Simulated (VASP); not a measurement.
# Pa (I4/mmm) in VASP: further runs

The runs below take Pa through single point, with PBE, PBE+U.

Everything below comes from runs of VASP 6.6.1. Logs are shortened: lines on timing, memory, paths and dates and some standing lists are left out, and cuts for length are marked.

### Step 1. The cell of the first run

The structure is tetragonal, space group I4/mmm (No. 139). The conventional cell has a = 3.960 Å, b = 3.960 Å, c = 3.267 Å, α = 90.00°, β = 90.00°, γ = 90.00°. Within 4.3 Å of Pa (site symmetry 4/mmm) lie 14 Pa at 3.24 to 3.96 Å.

### Step 2. Single point, PBE

The input, INCAR:

```
PREC = Accurate ; ENCUT = 500
EDIFF = 1E-6 ; ISMEAR = -1
SIGMA = 0.1 ; LREAL = False
LASPH = True ; NELM = 200
ALGO = Normal ; ISIF = 2
LWAVE = False ; LCHARG = False
GGA = PE ; NBANDS = 12
GGA_COMPAT = False ; LMAXMIX = 6
```

The input, KPOINTS:

```
regular mesh
0
Gamma
  7 7 7
```

The input, POSCAR:

```
Pa
1.0
   -1.9800240000      1.9800240000      1.6334570000
    1.9800240000     -1.9800240000      1.6334570000
    1.9800240000      1.9800240000     -1.6334570000
Pa
1
Direct
    0.0000000000      0.0000000000      0.0000000000
```

Potentials or basis: VASP PAW PBE potentials, release 64 (Pa).

On the command line:

```bash
$ cat potpaw_PBE.64/Pa/POTCAR > POTCAR
$ mpirun -np 1 vasp_std > vasp.out
```

OUTCAR:

```text
PREC = Accurate
   ENCUT = 500
   EDIFF = 1E-6
   ISMEAR = -1
   LREAL = False
   LASPH = True
   NELM = 200
   ISIF = 2
   GGA = PE

 ion  position               nearest neighbor table
   1  0.000  0.000  0.000-

  LATTYP: Found a body centered tetragonal cell.
 ALAT       =     3.9600480000
 C/A-ratio  =     0.8249682832

  Lattice vectors:

 A1 = (  -1.9800240000,   1.9800240000,   1.6334570000)
 A2 = (   1.9800240000,  -1.9800240000,   1.6334570000)
 A3 = (   1.9800240000,   1.9800240000,  -1.6334570000)

Analysis of symmetry for initial positions (statically):
=====================================================================
 Subroutine PRICEL returns:
 Original cell was already a primitive cell.

 Routine SETGRP: Setting up the symmetry group for a
 body centered tetragonal supercell.

 Subroutine GETGRP returns: Found 16 space group operations
 (whereof 16 operations were pure point group operations)
 out of a pool of 16 trial point group operations.

The static configuration has the point symmetry D_4h.

Analysis of symmetry for dynamics (positions and initial velocities):
=====================================================================
 Subroutine PRICEL returns:
 Original cell was already a primitive cell.

 Routine SETGRP: Setting up the symmetry group for a
 body centered tetragonal supercell.

 Subroutine GETGRP returns: Found 16 space group operations
 (whereof 16 operations were pure point group operations)
 out of a pool of 16 trial point group operations.

The dynamic configuration has the point symmetry D_4h.

 Subroutine INISYM returns: Found 16 space group operations
 (whereof 16 operations are pure point group operations),
 and found     1 'primitive' translations

----------------------------------------------------------------------------------------

                                     Primitive cell

  volume of cell :      25.6158

  direct lattice vectors                    reciprocal lattice vectors
    -1.980024000  1.980024000  1.633457000     0.000000000  0.252522192  0.306099273
     1.980024000 -1.980024000  1.633457000     0.252522192  0.000000000  0.306099273
     1.980024000  1.980024000 -1.633457000     0.252522192  0.252522192  0.000000000

  length of vectors
     3.241785288  3.241785288  3.241785288     0.396817618  0.396817618  0.357120308

  position of ions in fractional coordinates (direct lattice)
[... 82 lines left out ...]
   NFREE  =      0    steps in history (QN), initial steepest desc. (CG)
   ISIF   =      2    stress and relaxation
   ISYM   =      2    0-nonsym 1-usesym 2-fastsym
   POTIM  = 0.5000    time-step for ionic-motion
   TEBEG  =    0.0;   TEEND  =   0.0 temperature during run
   PSTRESS=    0.0 pullay stress
   NELECT =      13.0000    total number of electrons
   NUPDOWN=      -1.0000    fix difference up-down
   EMIN   =  10.00;   EMAX   =-10.00  energy-range for DOS
   EFERMI =   0.00;   METHOD = LEGACY
   ISMEAR =    -1;   SIGMA  =   0.10  broadening in eV -4-tet -1-fermi 0-gaus
   EFERMI_NEDOS =   21; number of points for ismear=-14 and -15
   IALGO  =     38    algorithm
   IMIX   =      4    mixing-type and parameters
     AMIX     =   0.40;   BMIX     =  1.00
     AMIX_MAG =   1.60;   BMIX_MAG =  1.00
  volume/ion in A,a.u.               =      25.62       172.86
  Fermi-wavevector in a.u.,A,eV,Ry     =   1.305829  2.467660 23.200521  1.705190
  Thomas-Fermi vector in A             =   2.436672
   LORBIT       =      0    0 simple, 1 ext, 2 COOP (PROOUT), +10 PAW based schemes
   GGA     = PE    functional components
   LHFCALC =     F    Hartree Fock is set to
   AEXX    =    0.0000 exact exchange contribution
   IVDW    =     0    specifies the selected vdW correction
   LEPSILON=     F    determine dielectric tensor
   LRPA    =     F    only Hartree local field effects (RPA)
 non-spin polarized calculation
  energy-cutoff  :      500.00
  volume of cell :       25.62
 maximum number of plane-waves:       670
   NGX = 11   NGY = 11   NGZ = 11

 number of electron      13.0000000 magnetization

 Free energy of the ion-electron system (eV)
  ---------------------------------------------------
  ext. energy  EPLUGINS =         0.00000000
  ---------------------------------------------------
  free energy    TOTEN  =        -9.43864633 eV

  energy without entropy =       -9.35333072  energy(sigma->0) =       -9.39598853

 E-fermi :  12.5097     XC(G=0): -12.0231

 val. band max:       12.5089954023   @ k =  -0.2857  -0.2857   0.2857
 cond. band min:      12.5110689154   @ k =  -0.2857  -0.4286   0.2857
 fundamental gap:      0.0020735131
 Fermi energy:        12.5096826461

 k-point     1 :       0.0000    0.0000    0.0000
  band No.  band energies     occupation
      1     -29.5736      2.00000
      2      -4.2745      2.00000
      3      -4.2745      2.00000
      4      -3.8822      2.00000
      5       7.7353      2.00000
      6      12.1364      1.95327
      7      12.1364      1.95327
      8      12.3190      1.74129
      9      13.0538      0.00863
     10      14.2798      0.00000
     11      14.2798      0.00000
     12      15.1394      0.00000
[... 331 lines left out ...]
 k-point    24 :      -0.4286    0.4286    0.1429
  band No.  band energies     occupation
      1     -29.1632      2.00000
      2      -7.4699      2.00000
      3      -4.7762      2.00000
      4      -4.7138      2.00000
      5      10.0240      2.00000
      6      11.6540      1.99962
      7      12.2385      1.87539
      8      13.3325      0.00053
      9      13.6958      0.00001
     10      14.0940      0.00000
     11      14.3387      0.00000
     12      14.4189      0.00000

 [... further k-points ...]

------------------------ aborting loop because EDIFF is reached ----------------------------------------

  FORCE on cell =-STRESS in cart. coord.  units (eV):
  Direction    XX          YY          ZZ          XY          YZ          ZX
  --------------------------------------------------------------------------------------
  -------------------------------------------------------------------------------------
  Total       -0.4475102     -0.4475102     -0.9396012      0.0000000      0.0000000      0.0000000
  in kB      -27.9901305    -27.9901305    -58.7686271      0.0000000      0.0000000      0.0000000
  external PRESSURE =     -38.2496294 kB  Pullay stress =       0.0000000 kB

 VOLUME and BASIS-vectors are now :
 -----------------------------------------------------------------------------
  energy-cutoff  :      500.00
  volume of cell :       25.62
      direct lattice vectors                 reciprocal lattice vectors
    -1.980024000  1.980024000  1.633457000     0.000000000  0.252522192  0.306099273
     1.980024000 -1.980024000  1.633457000     0.252522192  0.000000000  0.306099273
     1.980024000  1.980024000 -1.633457000     0.252522192  0.252522192  0.000000000

 POSITION                                       TOTAL-FORCE (eV/Angst)
 -----------------------------------------------------------------------------------
      0.00000      0.00000      0.00000        -0.000000      0.000000      0.000000
 -----------------------------------------------------------------------------------
    total drift:                                0.000000      0.000000      0.000000

  FREE ENERGIE OF THE ION-ELECTRON SYSTEM (eV)
  ---------------------------------------------------
  free  energy   TOTEN  =        -9.4386463283 eV

  energy  without entropy=       -9.3533307235  energy(sigma->0) =       -9.39598853
```

OSZICAR:

```text
N       E                     dE             d eps       ncg     rms          rms(c)
DAV:   1     0.111149377924E+03    0.11115E+03   -0.54480E+03   968   0.110E+03
DAV:   2    -0.165292287966E-02   -0.11115E+03   -0.10651E+03  1128   0.244E+02
DAV:   3    -0.883998117847E+01   -0.88383E+01   -0.84865E+01  1184   0.844E+01
DAV:   4    -0.959919620088E+01   -0.75922E+00   -0.71173E+00  1756   0.206E+01
DAV:   5    -0.961425830693E+01   -0.15062E-01   -0.15007E-01  1480   0.254E+00    0.237E+01
DAV:   6    -0.945616164928E+01    0.15810E+00   -0.63534E-01  1560   0.635E+00    0.123E+01
DAV:   7    -0.943900435822E+01    0.17157E-01   -0.36913E-02  1648   0.130E+00    0.382E+00
DAV:   8    -0.943868261920E+01    0.32174E-03   -0.41386E-03  1744   0.385E-01    0.191E-01
DAV:   9    -0.943864378335E+01    0.38836E-04   -0.32126E-04  1360   0.175E-01    0.561E-02
DAV:  10    -0.943864770560E+01   -0.39223E-05   -0.76344E-05  1416   0.797E-02    0.166E-02
DAV:  11    -0.943864627034E+01    0.14353E-05   -0.55481E-06  1484   0.246E-02    0.408E-03
DAV:  12    -0.943864632825E+01   -0.57910E-07   -0.30200E-07   752   0.515E-03
   1 F= -.94386463E+01 E0= -.93959885E+01  d E =-.853156E-01
```

It took 14 s on 1 thread of Intel Xeon Platinum 8259CL at 2.50GHz (Skylake/Cascade Lake), shared host; peak memory 0.15 GiB.

Results:

* Free energy: -9.4386 eV
* Pressure: -3.8 GPa
* Band gap on the k mesh: zero (an odd number of electrons rules out a gap without spin polarisation)

Stress tensor (GPa, compression positive):
```
-2.80  0.00  0.00
 0.00 -2.80  0.00
 0.00  0.00 -5.88
```

Caveat: the cell stands under tension; spin-orbit coupling is left out, which moves the levels of the heavy elements.

### Step 3. Single point, PBE

The input, INCAR:

```
SYSTEM = Pa
ALGO = Normal
EDIFF = 1E-6
ENCUT = 500
GGA = PE
GGA_COMPAT = .False.
ISIF = 2
ISMEAR = -5
LASPH = .True.
LCHARG = .True.
LELF = .True.
LMAXMIX = 6
LREAL = .False.
LVHAR = .True.
LWAVE = .False.
NBANDS = 12
NELM = 200
PREC = Accurate
SIGMA = 0.1
```

The input, KPOINTS:

```
k-points
0
Gamma
  7 7 7
  0 0 0
```

POSCAR is that of step 2.

Potentials or basis: VASP PAW PBE potentials, release 64 (Pa).

On the command line:

```bash
$ cat potpaw_PBE.64/Pa/POTCAR > POTCAR
$ mpirun -np 1 vasp_std > vasp.out
```

Run time: 17 s. Hardware: 1 thread of Intel Xeon Platinum 8259CL at 2.50GHz (Skylake/Cascade Lake), shared host; peak memory 0.15 GiB.

Results (log left out):

* Free energy: -9.4108 eV
* Pressure: -3.9 GPa
* Band gap on the k mesh: zero (an odd number of electrons rules out a gap without spin polarisation)

Stress tensor (GPa, compression positive):
```
-2.87  0.00  0.00
 0.00 -2.87  0.00
 0.00  0.00 -5.95
```

Levels at points of the mesh, in eV from the Fermi level:
| k point | band 3 | band 4 | band 5 | band 6 | band 7 | band 8 | band 9 | band 10 |
| --- | --- | --- | --- | --- | --- | --- | --- | --- |
| (0.00, 0.00, 0.00) | -16.77 | -16.38 | -4.73 | -0.37 | -0.37 | -0.16 | 0.55 | 1.77 |

Caveat: the cell stands under tension; spin-orbit coupling is left out, which moves the levels of the heavy elements; tetrahedron occupations give inexact forces and stress in metals.

(Continued in part 2 of 2.)

The gap in the log of VASP goes by the Fermi energy; the results here count the filled bands.